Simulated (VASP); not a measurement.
# SrIr2 (Fd-3m) in VASP: further runs

SrIr2 is run at these levels: r2SCAN; tasks: single point.

All numbers are computed with VASP 6.6.1; they aren't measurements. Logs are shortened: lines on timing, memory, paths and dates and some standing lists are left out, and cuts for length are marked.

**1. The cell of the first run**

It takes space group Fd-3m (No. 227, cubic). Conventional cell: a = 7.376 Å, b = 7.376 Å, c = 7.376 Å, α = 90.00°, β = 90.00°, γ = 90.00°. Within 4.0 Å of Sr (site symmetry -43m) lie 12 Ir at 3.06 Å and 4 Sr at 3.19 Å. Within 3.4 Å of Ir (site symmetry -3m) lie 6 Ir at 2.61 Å and 6 Sr at 3.06 Å.

**2. Single point, r2SCAN (16.72 Å³/atom)**

POSCAR

```
SrIr2
1.0
    0.0000000000      3.6878138863      3.6878138863
    3.6878138863      0.0000000000      3.6878138863
    3.6878138863      3.6878138863      0.0000000000
Sr Ir
2 4
Direct
    0.0000000000      0.0000000000      0.0000000000
    0.2500000000      0.2500000000      0.2500000000
    0.6250000000      0.6250000000      0.6250000000
    0.1250000000      0.6250000000      0.6250000000
    0.6250000000      0.6250000000      0.1250000000
    0.6250000000      0.1250000000      0.6250000000
```

INCAR.step1

```
ALGO = Normal
EDIFF = 1E-4
ENCUT = 520
GGA = PE
ISMEAR = 0
LASPH = T
LCHARG = F
LREAL = F
LWAVE = T
NBANDS = 37
NELM = 100
PREC = Accurate
SIGMA = 0.1
```

INCAR.step2

```
ALGO = Normal
EDIFF = 1E-7
ENCUT = 520
ISIF = 2
ISMEAR = 0
ISTART = 1
LASPH = T
LCHARG = F
LMIXTAU = T
LREAL = F
LWAVE = F
METAGGA = R2SCAN
NBANDS = 37
NELM = 100
PREC = Accurate
SIGMA = 0.1
```

KPOINTS

```
k-points
0
Gamma
  8 8 8
```

Potentials or basis: VASP PAW PBE potentials, release 64 (Sr_sv, Ir).

On the command line:

```bash
cat potpaw_PBE.64/Sr_sv/POTCAR potpaw_PBE.64/Ir/POTCAR > POTCAR
cp INCAR.step1 INCAR
mpirun -np 1 vasp_std > vasp.out
cp INCAR.step2 INCAR
mpirun -np 1 vasp_std > vasp.out
```

OUTCAR:

```text
EDIFF = 1E-7
   ENCUT = 520
   ISIF = 2
   ISMEAR = 0
   ISTART = 1
   LASPH = T
   LREAL = F
   METAGGA = R2SCAN
   NELM = 100
   PREC = Accurate

 ion  position               nearest neighbor table
   1  0.000  0.000  0.000-   5 3.06   6 3.06   4 3.06   5 3.06   4 3.06   6 3.06   3 3.06   3 3.06
                             3 3.06   4 3.06   5 3.06   6 3.06   2 3.19   2 3.19   2 3.19   2 3.19
   2  0.250  0.250  0.250-   4 3.06   6 3.06   4 3.06   5 3.06   5 3.06   6 3.06   3 3.06   6 3.06
                             3 3.06   3 3.06   4 3.06   5 3.06   1 3.19   1 3.19   1 3.19   1 3.19
   3  0.625  0.625  0.625-   4 2.61   5 2.61   6 2.61   5 2.61   6 2.61   4 2.61   1 3.06   2 3.06
                             1 3.06   2 3.06   1 3.06   2 3.06
   4  0.125  0.625  0.625-   3 2.61   5 2.61   6 2.61   3 2.61   5 2.61   6 2.61   2 3.06   1 3.06
                             2 3.06   1 3.06   1 3.06   2 3.06
   5  0.625  0.625  0.125-   3 2.61   3 2.61   4 2.61   6 2.61   6 2.61   4 2.61   1 3.06   2 3.06
                             1 3.06   2 3.06   1 3.06   2 3.06
   6  0.625  0.125  0.625-   3 2.61   5 2.61   3 2.61   4 2.61   5 2.61   4 2.61   1 3.06   2 3.06
                             1 3.06   2 3.06   1 3.06   2 3.06

  LATTYP: Found a face centered cubic cell.
 ALAT       =     7.3756277726

  Lattice vectors:

 A1 = (   0.0000000000,   3.6878138863,   3.6878138863)
 A2 = (   3.6878138863,   0.0000000000,   3.6878138863)
 A3 = (   3.6878138863,   3.6878138863,   0.0000000000)

Analysis of symmetry for initial positions (statically):
=====================================================================
 Subroutine PRICEL returns:
 Original cell was already a primitive cell.

 Routine SETGRP: Setting up the symmetry group for a
 face centered cubic supercell.

 Subroutine GETGRP returns: Found 48 space group operations
 (whereof 24 operations were pure point group operations)
 out of a pool of 48 trial point group operations.

The static configuration has the point symmetry T_d .
 The point group associated with its full space group is O_h .

Analysis of symmetry for dynamics (positions and initial velocities):
=====================================================================
 Subroutine PRICEL returns:
 Original cell was already a primitive cell.

 Routine SETGRP: Setting up the symmetry group for a
 face centered cubic supercell.

 Subroutine GETGRP returns: Found 48 space group operations
 (whereof 24 operations were pure point group operations)
 out of a pool of 48 trial point group operations.

The dynamic configuration has the point symmetry T_d .
 The point group associated with its full space group is O_h .

 Subroutine INISYM returns: Found 48 space group operations
 (whereof 24 operations are pure point group operations),
 and found     1 'primitive' translations

----------------------------------------------------------------------------------------

                                     Primitive cell

  volume of cell :     100.3083

  direct lattice vectors                    reciprocal lattice vectors
     0.000000000  3.687813886  3.687813886    -0.135581679  0.135581679  0.135581679
     3.687813886  0.000000000  3.687813886     0.135581679 -0.135581679  0.135581679
     3.687813886  3.687813886  0.000000000     0.135581679  0.135581679 -0.135581679

  length of vectors
     5.215356414  5.215356414  5.215356414     0.234834357  0.234834357  0.234834357

  position of ions in fractional coordinates (direct lattice)
     0.000000000  0.000000000  0.000000000
     0.250000000  0.250000000  0.250000000
     0.625000000  0.625000000  0.625000000
     0.125000000  0.625000000  0.625000000
     0.625000000  0.625000000  0.125000000
     0.625000000  0.125000000  0.625000000

  ion indices of the primitive-cell ions
   primitive index   ion index
                 1           1
                 2           2
                 3           3
                 4           4
                 5           5
                 6           6

----------------------------------------------------------------------------------------

 KPOINTS: k-points

Automatic generation of k-mesh.
 Grid dimensions read from file:
 generate k-points for:    8    8    8

 Generating k-lattice:

  Cartesian coordinates                     Fractional coordinates (reciprocal lattice)
    -0.016947710  0.016947710  0.016947710     0.125000000  0.000000000  0.000000000
     0.016947710 -0.016947710  0.016947710     0.000000000  0.125000000  0.000000000
     0.016947710  0.016947710 -0.016947710     0.000000000  0.000000000  0.125000000

  Length of vectors
     0.029354295  0.029354295  0.029354295

  Shift w.r.t. Gamma in fractional coordinates (k-lattice)
     0.000000000  0.000000000  0.000000000

 Subroutine IBZKPT returns following result:
 ===========================================

 Found     29 irreducible k-points:

 Following reciprocal coordinates:
            Coordinates               Weight
  0.000000  0.000000  0.000000      1.000000
  0.125000  0.000000  0.000000      8.000000
  0.250000  0.000000  0.000000      8.000000
  0.375000  0.000000  0.000000      8.000000
  0.500000  0.000000  0.000000      4.000000
  0.125000  0.125000  0.000000      6.000000
[... 16 lines left out ...]
  0.500000  0.250000  0.125000     48.000000
 -0.375000  0.250000  0.125000     24.000000
 [... further k-points ...]
   k-points           NKPTS =     29   k-points in BZ     NKDIM =     29   number of bands    NBANDS=     37
   number of dos      NEDOS =    301   number of ions     NIONS =      6
   total plane-waves  NPLWV =  64000
   dimension x,y,z NGX =    40 NGY =   40 NGZ =   40
   dimension x,y,z NGXF=    80 NGYF=   80 NGZF=   80
   ions per type =               2   4
   NGX,Y,Z   is equivalent  to a cutoff of  12.75, 12.75, 12.75 a.u.
   NGXF,Y,Z  is equivalent  to a cutoff of  25.50, 25.50, 25.50 a.u.
 SYSTEM =  unknown system
   PREC   = accura    normal or accurate (medium, high low for compatibility)
   ISTART =      1    job   : 0-new  1-cont  2-samecut
   ICHARG =      0    charge: 1-file 2-atom 10-const
   ISPIN  =      1    spin polarized calculation?
   LNONCOLLINEAR =      F non collinear calculations
   LSORBIT =      F    spin-orbit coupling
   LASPH  =      T    aspherical Exc in radial PAW
   ENCUT  =  520.0 eV  38.22 Ry    6.18 a.u.   9.70  9.70  9.70*2*pi/ulx,y,z
   NELM   =    100;   NELMIN=  2; NELMDL=  0     # of ELM steps
   EDIFF  = 0.1E-06   stopping-criterion for ELM
   LREAL  =      F    real-space projection
   EDIFFG = 0.1E-05   stopping-criterion for IOM
   NSW    =      0    number of steps for IOM
   IBRION =     -1    ionic relax: 0-MD 1-quasi-New 2-CG
   NFREE  =      0    steps in history (QN), initial steepest desc. (CG)
   ISIF   =      2    stress and relaxation
   ISYM   =      2    0-nonsym 1-usesym 2-fastsym
   POTIM  = 0.5000    time-step for ionic-motion
   TEBEG  =    0.0;   TEEND  =   0.0 temperature during run
   PSTRESS=    0.0 pullay stress
   NELECT =      56.0000    total number of electrons
   NUPDOWN=      -1.0000    fix difference up-down
   EMIN   =  10.00;   EMAX   =-10.00  energy-range for DOS
   EFERMI =   0.00;   METHOD = LEGACY
   ISMEAR =     0;   SIGMA  =   0.10  broadening in eV -4-tet -1-fermi 0-gaus
   EFERMI_NEDOS =   21; number of points for ismear=-14 and -15
   IALGO  =     38    algorithm
   IMIX   =      4    mixing-type and parameters
     AMIX     =   0.40;   BMIX     =  1.00
     AMIX_MAG =   1.60;   BMIX_MAG =  1.00
  volume/ion in A,a.u.               =      16.72       112.82
  Fermi-wavevector in a.u.,A,eV,Ry     =   1.348006  2.547362 24.723423  1.817120
  Thomas-Fermi vector in A             =   2.475710
   LORBIT       =      0    0 simple, 1 ext, 2 COOP (PROOUT), +10 PAW based schemes
   METAGGA = R2SCAN    functional components
   LHFCALC =     F    Hartree Fock is set to
   AEXX    =    0.0000 exact exchange contribution
   IVDW    =     0    specifies the selected vdW correction
   LEPSILON=     F    determine dielectric tensor
   LRPA    =     F    only Hartree local field effects (RPA)
 non-spin polarized calculation
 Gauss-broadening in eV      SIGMA  =   0.10
  energy-cutoff  :      520.00
  volume of cell :      100.31
 maximum number of plane-waves:      2733
   NGX = 19   NGY = 19   NGZ = 19

 number of electron      56.0000001 magnetization

 Free energy of the ion-electron system (eV)
  ---------------------------------------------------
  ext. energy  EPLUGINS =         0.00000000
  ---------------------------------------------------
  free energy    TOTEN  =      -240.56151442 eV

  energy without entropy =     -240.53480821  energy(sigma->0) =     -240.54816132

 E-fermi :   7.3993     XC(G=0): -13.5183

 val. band max:        7.3770928993   @ k =   0.5000   0.1250   0.0000
 cond. band min:       7.4186559030   @ k =   0.5000   0.0000   0.0000
 fundamental gap:      0.0415630038
 Fermi energy:         7.3993398963

 k-point     1 :       0.0000    0.0000    0.0000
  band No.  band energies     occupation
      1     -28.0640      2.00000
      2     -27.7241      2.00000
      3     -10.0106      2.00000
      4     -10.0106      2.00000
      5     -10.0106      2.00000
      6      -9.2525      2.00000
[... 29 lines left out ...]
     36      12.7956      0.00000
     37      12.7956      0.00000

 k-point     2 :       0.1250    0.0000    0.0000
  band No.  band energies     occupation
      1     -28.0537      2.00000
      2     -27.7341      2.00000
      3     -10.0164      2.00000
      4     -10.0164      2.00000
      5      -9.9993      2.00000
      6      -9.2834      2.00000
[... 29 lines left out ...]
     36      12.6307      0.00000
     37      12.6307      0.00000

 k-point     3 :       0.2500    0.0000    0.0000
  band No.  band energies     occupation
      1     -28.0261      2.00000
      2     -27.7609      2.00000
      3     -10.0294      2.00000
      4     -10.0294      2.00000
      5     -10.0143      2.00000
      6      -9.3044      2.00000
[... 29 lines left out ...]
     36      12.3410      0.00000
     37      12.3410      0.00000
[... 761 lines left out ...]
 k-point    23 :       0.5000    0.2500    0.1250
  band No.  band energies     occupation
      1     -27.9688      2.00000
      2     -27.8168      2.00000
      3     -10.2005      2.00000
      4     -10.0850      2.00000
      5      -9.8467      2.00000
      6      -9.4325      2.00000
[... 29 lines left out ...]
     36      12.1452      0.00000
     37      12.3536      0.00000

 k-point    24 :      -0.3750    0.2500    0.1250
  band No.  band energies     occupation
      1     -27.9501      2.00000
      2     -27.8352      2.00000
      3     -10.2313      2.00000
      4     -10.0933      2.00000
      5      -9.8460      2.00000
      6      -9.4220      2.00000
[... 29 lines left out ...]
     36      12.1638      0.00000
     37      13.0687      0.00000

 [... further k-points ...]
[... 5 lines left out ...]
  --------------------------------------------------------------------------------------
  -------------------------------------------------------------------------------------
  Total       18.5547318     18.5547318     18.5547318     -0.0000000     -0.0000000     -0.0000000
  in kB      296.3659334    296.3659334    296.3659334     -0.0000000     -0.0000000     -0.0000000
  external PRESSURE =     296.3659334 kB  Pullay stress =       0.0000000 kB

 VOLUME and BASIS-vectors are now :
 -----------------------------------------------------------------------------
  energy-cutoff  :      520.00
  volume of cell :      100.31
      direct lattice vectors                 reciprocal lattice vectors
     0.000000000  3.687813886  3.687813886    -0.135581679  0.135581679  0.135581679
     3.687813886  0.000000000  3.687813886     0.135581679 -0.135581679  0.135581679
     3.687813886  3.687813886  0.000000000     0.135581679  0.135581679 -0.135581679

 POSITION                                       TOTAL-FORCE (eV/Angst)
 -----------------------------------------------------------------------------------
      0.00000      0.00000      0.00000         0.000000     -0.000000      0.000000
      1.84391      1.84391      1.84391        -0.000000     -0.000000      0.000000
      4.60977      4.60977      4.60977        -0.000000      0.000000     -0.000000
      4.60977      2.76586      2.76586        -0.000000      0.000000     -0.000000
      2.76586      2.76586      4.60977        -0.000000      0.000000     -0.000000
      2.76586      4.60977      2.76586        -0.000000      0.000000     -0.000000
 -----------------------------------------------------------------------------------
    total drift:                                0.000000      0.000000      0.000000

  FREE ENERGIE OF THE ION-ELECTRON SYSTEM (eV)
  ---------------------------------------------------
  free  energy   TOTEN  =      -240.5615144230 eV

  energy  without entropy=     -240.5348082081  energy(sigma->0) =     -240.54816132
```

It took 3.9 min on 1 thread of Intel Xeon 6975P-C (Granite Rapids), shared host; peak memory 0.31 GiB.

Results:

| Property | Result |
| --- | --- |
| Free energy | -240.5615 eV |
| Pressure | 29.6 GPa |
| Band gap on the k mesh | zero (bands 28 and 29 overlap by 1.05 eV) |

Levels at points of the mesh, in eV from the Fermi level:
| k point | band 25 | band 26 | band 27 | band 28 | band 29 | band 30 | band 31 | band 32 |
| --- | --- | --- | --- | --- | --- | --- | --- | --- |
| (0.00, 0.00, 0.00) | -0.28 | -0.28 | 0.70 | 0.70 | 1.53 | 1.56 | 1.56 | 1.56 |
| (0.50, 0.00, 0.00) | -0.58 | -0.58 | -0.56 | 0.02 | 0.02 | 2.27 | 2.79 | 2.79 |
| (0.50, 0.50, 0.00) | -1.95 | -1.95 | -0.41 | -0.41 | -0.23 | -0.23 | 2.30 | 2.30 |

Caveat: the cell stands under pressure; the PAW data sets were made with another functional, which shifts forces and pressure a little; spin-orbit coupling is left out, which moves the levels of the heavy elements.

(Continued in part 2 of 2.)

The gap in the log of VASP goes by the Fermi energy; the results here count the filled bands.